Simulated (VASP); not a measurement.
# LiPb (Pm-3m) in VASP: single point with LDA

Aim: the single point of LiPb with LDA.

Program: VASP 6.6.1. These are calculated values, not measurements. Logs are shortened: lines on timing, memory, paths and dates and some standing lists are left out, and cuts for length are marked.

## (1) The cell of the first run

The structure is cubic, space group Pm-3m (No. 221). The conventional cell has a = 3.522 Å, b = 3.522 Å, c = 3.522 Å, α = 90.00°, β = 90.00°, γ = 90.00°. Li (site symmetry m-3m) has 8 Pb at 3.05 Å and 6 Li at 3.52 Å within 4.0 Å. Pb (site symmetry m-3m) has 8 Li at 3.05 Å and 6 Pb at 3.52 Å within 4.0 Å.

## (2) Single point, LDA, non-collinear spin, zero start, spin-orbit coupling

Contents of INCAR:

```
ALGO = Normal
EDIFF = 1E-6
ENCUT = 520
GGA = CA
GGA_COMPAT = F
ISIF = 2
ISMEAR = -1
LASPH = T
LCHARG = F
LNONCOLLINEAR = T
LORBIT = 11
LORBMOM = T
LREAL = F
LSORBIT = T
LWAVE = F
MAGMOM = 0 0 0 0 0 0
NBANDS = 29
NELM = 150
PREC = Accurate
SIGMA = 0.05
```

Contents of KPOINTS:

```
k-points
0
Gamma
  6 6 6
```

Contents of POSCAR:

```
LiPb
1.0
    3.5220000000      0.0000000000      0.0000000000
    0.0000000000      3.5220000000      0.0000000000
    0.0000000000      0.0000000000      3.5220000000
Li Pb
1 1
Direct
    0.5000000000      0.5000000000      0.5000000000
    0.0000000000      0.0000000000      0.0000000000
```

Potentials or basis: VASP PAW LDA potentials, release 64 (Li_sv, Pb_d).

The run is started by

```bash
$ cat potpaw_LDA.64/Li_sv/POTCAR potpaw_LDA.64/Pb_d/POTCAR > POTCAR
$ mpirun -np 1 vasp_ncl > vasp.out
```

OUTCAR:

```text
EDIFF = 1E-6
   ENCUT = 520
   GGA = CA
   ISIF = 2
   ISMEAR = -1
   LASPH = T
   LNONCOLLINEAR = T
   LORBIT = 11
   LREAL = F
   LSORBIT = T
   NELM = 150
   PREC = Accurate

 ion  position               nearest neighbor table
   1  0.500  0.500  0.500-   2 3.05   2 3.05   2 3.05   2 3.05   2 3.05   2 3.05   2 3.05   2 3.05

   2  0.000  0.000  0.000-   1 3.05   1 3.05   1 3.05   1 3.05   1 3.05   1 3.05   1 3.05   1 3.05

  LATTYP: Found a simple cubic cell.
 ALAT       =     3.5220000000

  Lattice vectors:

 A1 = (   3.5220000000,   0.0000000000,   0.0000000000)
 A2 = (   0.0000000000,   3.5220000000,   0.0000000000)
 A3 = (   0.0000000000,   0.0000000000,   3.5220000000)

Analysis of symmetry for initial positions (statically):
=====================================================================
 Subroutine PRICEL returns:
 Original cell was already a primitive cell.

 Routine SETGRP: Setting up the symmetry group for a
 simple cubic supercell.

 Subroutine GETGRP returns: Found 48 space group operations
 (whereof 48 operations were pure point group operations)
 out of a pool of 48 trial point group operations.

The static configuration has the point symmetry O_h .

Analysis of symmetry for dynamics (positions and initial velocities):
=====================================================================
 Subroutine PRICEL returns:
 Original cell was already a primitive cell.

 Routine SETGRP: Setting up the symmetry group for a
 simple cubic supercell.

 Subroutine GETGRP returns: Found 48 space group operations
 (whereof 48 operations were pure point group operations)
 out of a pool of 48 trial point group operations.

The dynamic configuration has the point symmetry O_h .

Analysis of structural, dynamic, and magnetic symmetry:
=====================================================================
 Subroutine PRICEL returns:
 Original cell was already a primitive cell.

 Routine SETGRP: Setting up the symmetry group for a
 simple cubic supercell.

 Subroutine GETGRP returns: Found 48 space group operations
 (whereof 48 operations were pure point group operations)
 out of a pool of 48 trial point group operations.

The overall configuration has the point symmetry O_h .

 Subroutine INISYM returns: Found 48 space group operations
 (whereof 48 operations are pure point group operations),
 and found     1 'primitive' translations

----------------------------------------------------------------------------------------

                                     Primitive cell

  volume of cell :      43.6886

  direct lattice vectors                    reciprocal lattice vectors
     3.522000000  0.000000000  0.000000000     0.283929585  0.000000000  0.000000000
     0.000000000  3.522000000  0.000000000     0.000000000  0.283929585  0.000000000
     0.000000000  0.000000000  3.522000000     0.000000000  0.000000000  0.283929585

  length of vectors
     3.522000000  3.522000000  3.522000000     0.283929585  0.283929585  0.283929585

  position of ions in fractional coordinates (direct lattice)
     0.500000000  0.500000000  0.500000000
     0.000000000  0.000000000  0.000000000

  ion indices of the primitive-cell ions
   primitive index   ion index
                 1           1
                 2           2

----------------------------------------------------------------------------------------

 KPOINTS: k-points

Automatic generation of k-mesh.
 Grid dimensions read from file:
 generate k-points for:    6    6    6

 Generating k-lattice:

  Cartesian coordinates                     Fractional coordinates (reciprocal lattice)
     0.047321598  0.000000000  0.000000000     0.166666667  0.000000000  0.000000000
     0.000000000  0.047321598  0.000000000     0.000000000  0.166666667  0.000000000
     0.000000000  0.000000000  0.047321598     0.000000000  0.000000000  0.166666667

  Length of vectors
     0.047321598  0.047321598  0.047321598

  Shift w.r.t. Gamma in fractional coordinates (k-lattice)
     0.000000000  0.000000000  0.000000000

 Subroutine IBZKPT returns following result:
 ===========================================

 Found     20 irreducible k-points:

 Following reciprocal coordinates:
            Coordinates               Weight
  0.000000  0.000000  0.000000      1.000000
  0.166667  0.000000  0.000000      6.000000
  0.333333  0.000000  0.000000      6.000000
  0.500000  0.000000  0.000000      3.000000
  0.166667  0.166667  0.000000     12.000000
[... 34 lines left out ...]
   LREAL  =      F    real-space projection
   EDIFFG = 0.1E-04   stopping-criterion for IOM
   NSW    =      0    number of steps for IOM
   IBRION =     -1    ionic relax: 0-MD 1-quasi-New 2-CG
   NFREE  =      0    steps in history (QN), initial steepest desc. (CG)
   ISIF   =      2    stress and relaxation
   ISYM   =      2    0-nonsym 1-usesym 2-fastsym
   POTIM  = 0.5000    time-step for ionic-motion
   TEBEG  =    0.0;   TEEND  =   0.0 temperature during run
   PSTRESS=    0.0 pullay stress
   NELECT =      17.0000    total number of electrons
   NUPDOWN=      -1.0000    fix difference up-down
   EMIN   =  10.00;   EMAX   =-10.00  energy-range for DOS
   EFERMI =   0.00;   METHOD = LEGACY
   ISMEAR =    -1;   SIGMA  =   0.05  broadening in eV -4-tet -1-fermi 0-gaus
   EFERMI_NEDOS =   21; number of points for ismear=-14 and -15
   IALGO  =     38    algorithm
   IMIX   =      4    mixing-type and parameters
     AMIX     =   0.40;   BMIX     =  1.00
     AMIX_MAG =   1.60;   BMIX_MAG =  1.00
  volume/ion in A,a.u.               =      21.84       147.41
  Fermi-wavevector in a.u.,A,eV,Ry     =   1.195185  2.258572 19.435475  1.428467
  Thomas-Fermi vector in A             =   2.331157
   LORBIT       =     11    0 simple, 1 ext, 2 COOP (PROOUT), +10 PAW based schemes
   GGA     = CA    functional components
   LHFCALC =     F    Hartree Fock is set to
   AEXX    =    0.0000 exact exchange contribution
   IVDW    =     0    specifies the selected vdW correction
   LEPSILON=     F    determine dielectric tensor
   LRPA    =     F    only Hartree local field effects (RPA)
  energy-cutoff  :      520.00
  volume of cell :       43.69
 maximum number of plane-waves:      2416
 NGX is ok and might be reduce to    28
   NGX = 13   NGY = 13   NGZ = 13

 number of electron      17.0000015 magnetization       0.0000000      0.0000000      0.0000000

 number of electron      17.0000015 magnetization       0.0000000     -0.0000000     -0.0000000

 number of electron      17.0000015 magnetization       0.0000000     -0.0000000      0.0000000

 Free energy of the ion-electron system (eV)
  ---------------------------------------------------
  ext. energy  EPLUGINS =         0.00000000
  ---------------------------------------------------
  free energy    TOTEN  =        -7.57835358 eV

  energy without entropy =       -7.56999090  energy(sigma->0) =       -7.57417224

 E-fermi :   5.3314     XC(G=0):  -9.7373

 val. band max:        5.2831247579   @ k =   0.1667   0.1667   0.1667
 cond. band min:       5.3749759254   @ k =   0.5000   0.5000   0.5000
 fundamental gap:      0.0918511675
 Fermi energy:         5.3314499090

 k-point     1 :       0.0000    0.0000    0.0000
  band No.  band energies     occupation
      1     -40.3197      1.00000
      2     -40.3197      1.00000
      3     -12.6362      1.00000
      4     -12.6362      1.00000
      5     -12.6362      1.00000
      6     -12.6362      1.00000
[... 629 lines left out ...]
     28      11.7523      0.00000
     29      25.9819      0.00000

------------------------ aborting loop because EDIFF is reached ----------------------------------------

  FORCE on cell =-STRESS in cart. coord.  units (eV):
  Direction    XX          YY          ZZ          XY          YZ          ZX
  --------------------------------------------------------------------------------------
  -------------------------------------------------------------------------------------
  Total       -0.5302217     -0.5302217     -0.5302217     -0.0000000      0.0000000     -0.0000000
  in kB      -19.4446440    -19.4446440    -19.4446440     -0.0000000      0.0000000     -0.0000000
  external PRESSURE =     -19.4446440 kB  Pullay stress =       0.0000000 kB

 VOLUME and BASIS-vectors are now :
 -----------------------------------------------------------------------------
  energy-cutoff  :      520.00
  volume of cell :       43.69
      direct lattice vectors                 reciprocal lattice vectors
     3.522000000  0.000000000  0.000000000     0.283929585  0.000000000  0.000000000
     0.000000000  3.522000000  0.000000000     0.000000000  0.283929585  0.000000000
     0.000000000  0.000000000  3.522000000     0.000000000  0.000000000  0.283929585

 POSITION                                       TOTAL-FORCE (eV/Angst)
 -----------------------------------------------------------------------------------
      1.76100      1.76100      1.76100         0.000000      0.000000      0.000000
      0.00000      0.00000      0.00000         0.000000      0.000000      0.000000
 -----------------------------------------------------------------------------------
    total drift:                                0.000000      0.000000      0.000000

  FREE ENERGIE OF THE ION-ELECTRON SYSTEM (eV)
  ---------------------------------------------------
  free  energy   TOTEN  =        -7.5783535810 eV

  energy  without entropy=       -7.5699908955  energy(sigma->0) =       -7.57417224

 orbital moment (x)

 # of ion     p       d       tot
 ----------------------------------------
  1        -0.000   0.000  -0.000
  2         0.000  -0.000   0.000
 ----------------------------------------
            0.000  -0.000   0.000

 orbital moment (y)

 # of ion     p       d       tot
 ----------------------------------------
  1        -0.000   0.000  -0.000
  2        -0.000   0.000  -0.000
 ----------------------------------------
           -0.000   0.000  -0.000

 orbital moment (z)

 # of ion     p       d       tot
 ----------------------------------------
  1         0.000   0.000   0.000
  2         0.000   0.000   0.000
 ----------------------------------------
            0.000   0.000   0.000

 Spin-Orbit-Coupling matrix elements

 Ion:    1  E_soc:     -0.0000076
 l=   1
     0.0000000    -0.0000013    -0.0000013
    -0.0000013     0.0000000    -0.0000013
    -0.0000013    -0.0000013     0.0000000
 l=   2
     0.0000000     0.0000000     0.0000000     0.0000000     0.0000000
     0.0000000     0.0000000     0.0000000     0.0000000     0.0000000
     0.0000000     0.0000000     0.0000000     0.0000000     0.0000000
     0.0000000     0.0000000     0.0000000     0.0000000     0.0000000
     0.0000000     0.0000000     0.0000000     0.0000000     0.0000000
 l=   3
     0.0000000     0.0000000     0.0000000     0.0000000     0.0000000     0.0000000     0.0000000
     0.0000000     0.0000000     0.0000000     0.0000000     0.0000000     0.0000000     0.0000000
     0.0000000     0.0000000     0.0000000     0.0000000     0.0000000     0.0000000     0.0000000
     0.0000000     0.0000000     0.0000000     0.0000000     0.0000000     0.0000000     0.0000000
     0.0000000     0.0000000     0.0000000     0.0000000     0.0000000     0.0000000     0.0000000
     0.0000000     0.0000000     0.0000000     0.0000000     0.0000000     0.0000000     0.0000000
     0.0000000     0.0000000     0.0000000     0.0000000     0.0000000     0.0000000     0.0000000

 Ion:    2  E_soc:     -1.2397646
 l=   1
     0.0000000    -0.1372974    -0.1372974
    -0.1372974     0.0000000    -0.1372974
    -0.1372974    -0.1372974     0.0000000
 l=   2
     0.0000000    -0.0140297     0.0000000    -0.0140297    -0.0553004
    -0.0140297     0.0000000    -0.0414753    -0.0140297    -0.0138251
     0.0000000    -0.0414753     0.0000000    -0.0414753     0.0000000
    -0.0140297    -0.0140297    -0.0414753     0.0000000    -0.0138251
    -0.0553004    -0.0138251     0.0000000    -0.0138251     0.0000000
 l=   3
     0.0000000     0.0000000     0.0000000     0.0000000     0.0000000     0.0000000     0.0000000
     0.0000000     0.0000000     0.0000000     0.0000000     0.0000000     0.0000000     0.0000000
     0.0000000     0.0000000     0.0000000     0.0000000     0.0000000     0.0000000     0.0000000
     0.0000000     0.0000000     0.0000000     0.0000000     0.0000000     0.0000000     0.0000000
     0.0000000     0.0000000     0.0000000     0.0000000     0.0000000     0.0000000     0.0000000
     0.0000000     0.0000000     0.0000000     0.0000000     0.0000000     0.0000000     0.0000000
     0.0000000     0.0000000     0.0000000     0.0000000     0.0000000     0.0000000     0.0000000

 total charge

# of ion       s       p       d       tot
------------------------------------------
    1        2.016   0.063   0.000   2.079
    2        1.344   0.920   9.792  12.055
--------------------------------------------------
tot          3.360   0.982   9.792  14.134

 magnetization (x)

# of ion       s       p       d       tot
------------------------------------------
    1        0.000   0.000   0.000   0.000
    2        0.000   0.000  -0.000   0.000
--------------------------------------------------
tot          0.000   0.000  -0.000   0.000

 magnetization (y)

# of ion       s       p       d       tot
------------------------------------------
    1        0.000   0.000   0.000   0.000
    2       -0.000   0.000   0.000  -0.000
--------------------------------------------------
tot         -0.000   0.000   0.000  -0.000

 magnetization (z)

# of ion       s       p       d       tot
------------------------------------------
    1        0.000  -0.000   0.000  -0.000
    2       -0.000  -0.000  -0.000  -0.000
--------------------------------------------------
tot         -0.000  -0.000  -0.000  -0.000
```

Run time: 27 s. Hardware: 1 thread of AMD EPYC 9R45 (Zen 5), shared host; peak memory 0.19 GiB.

Results:

- Free energy: -7.5784 eV
- Net moment: 0.00 μB per cell
- Valence electrons inside the program's atomic spheres: Li 2.08; Pb 12.05

Moments on the atoms (μB; x, y, z):
```
Li  0.00 0.00 0.00
Pb  0.00 0.00 0.00
```

Caveat: the cutoff is under 1.25 times the usual one of these potentials, so pressure, stress and relaxed cells hold a basis-set (Pulay) error.
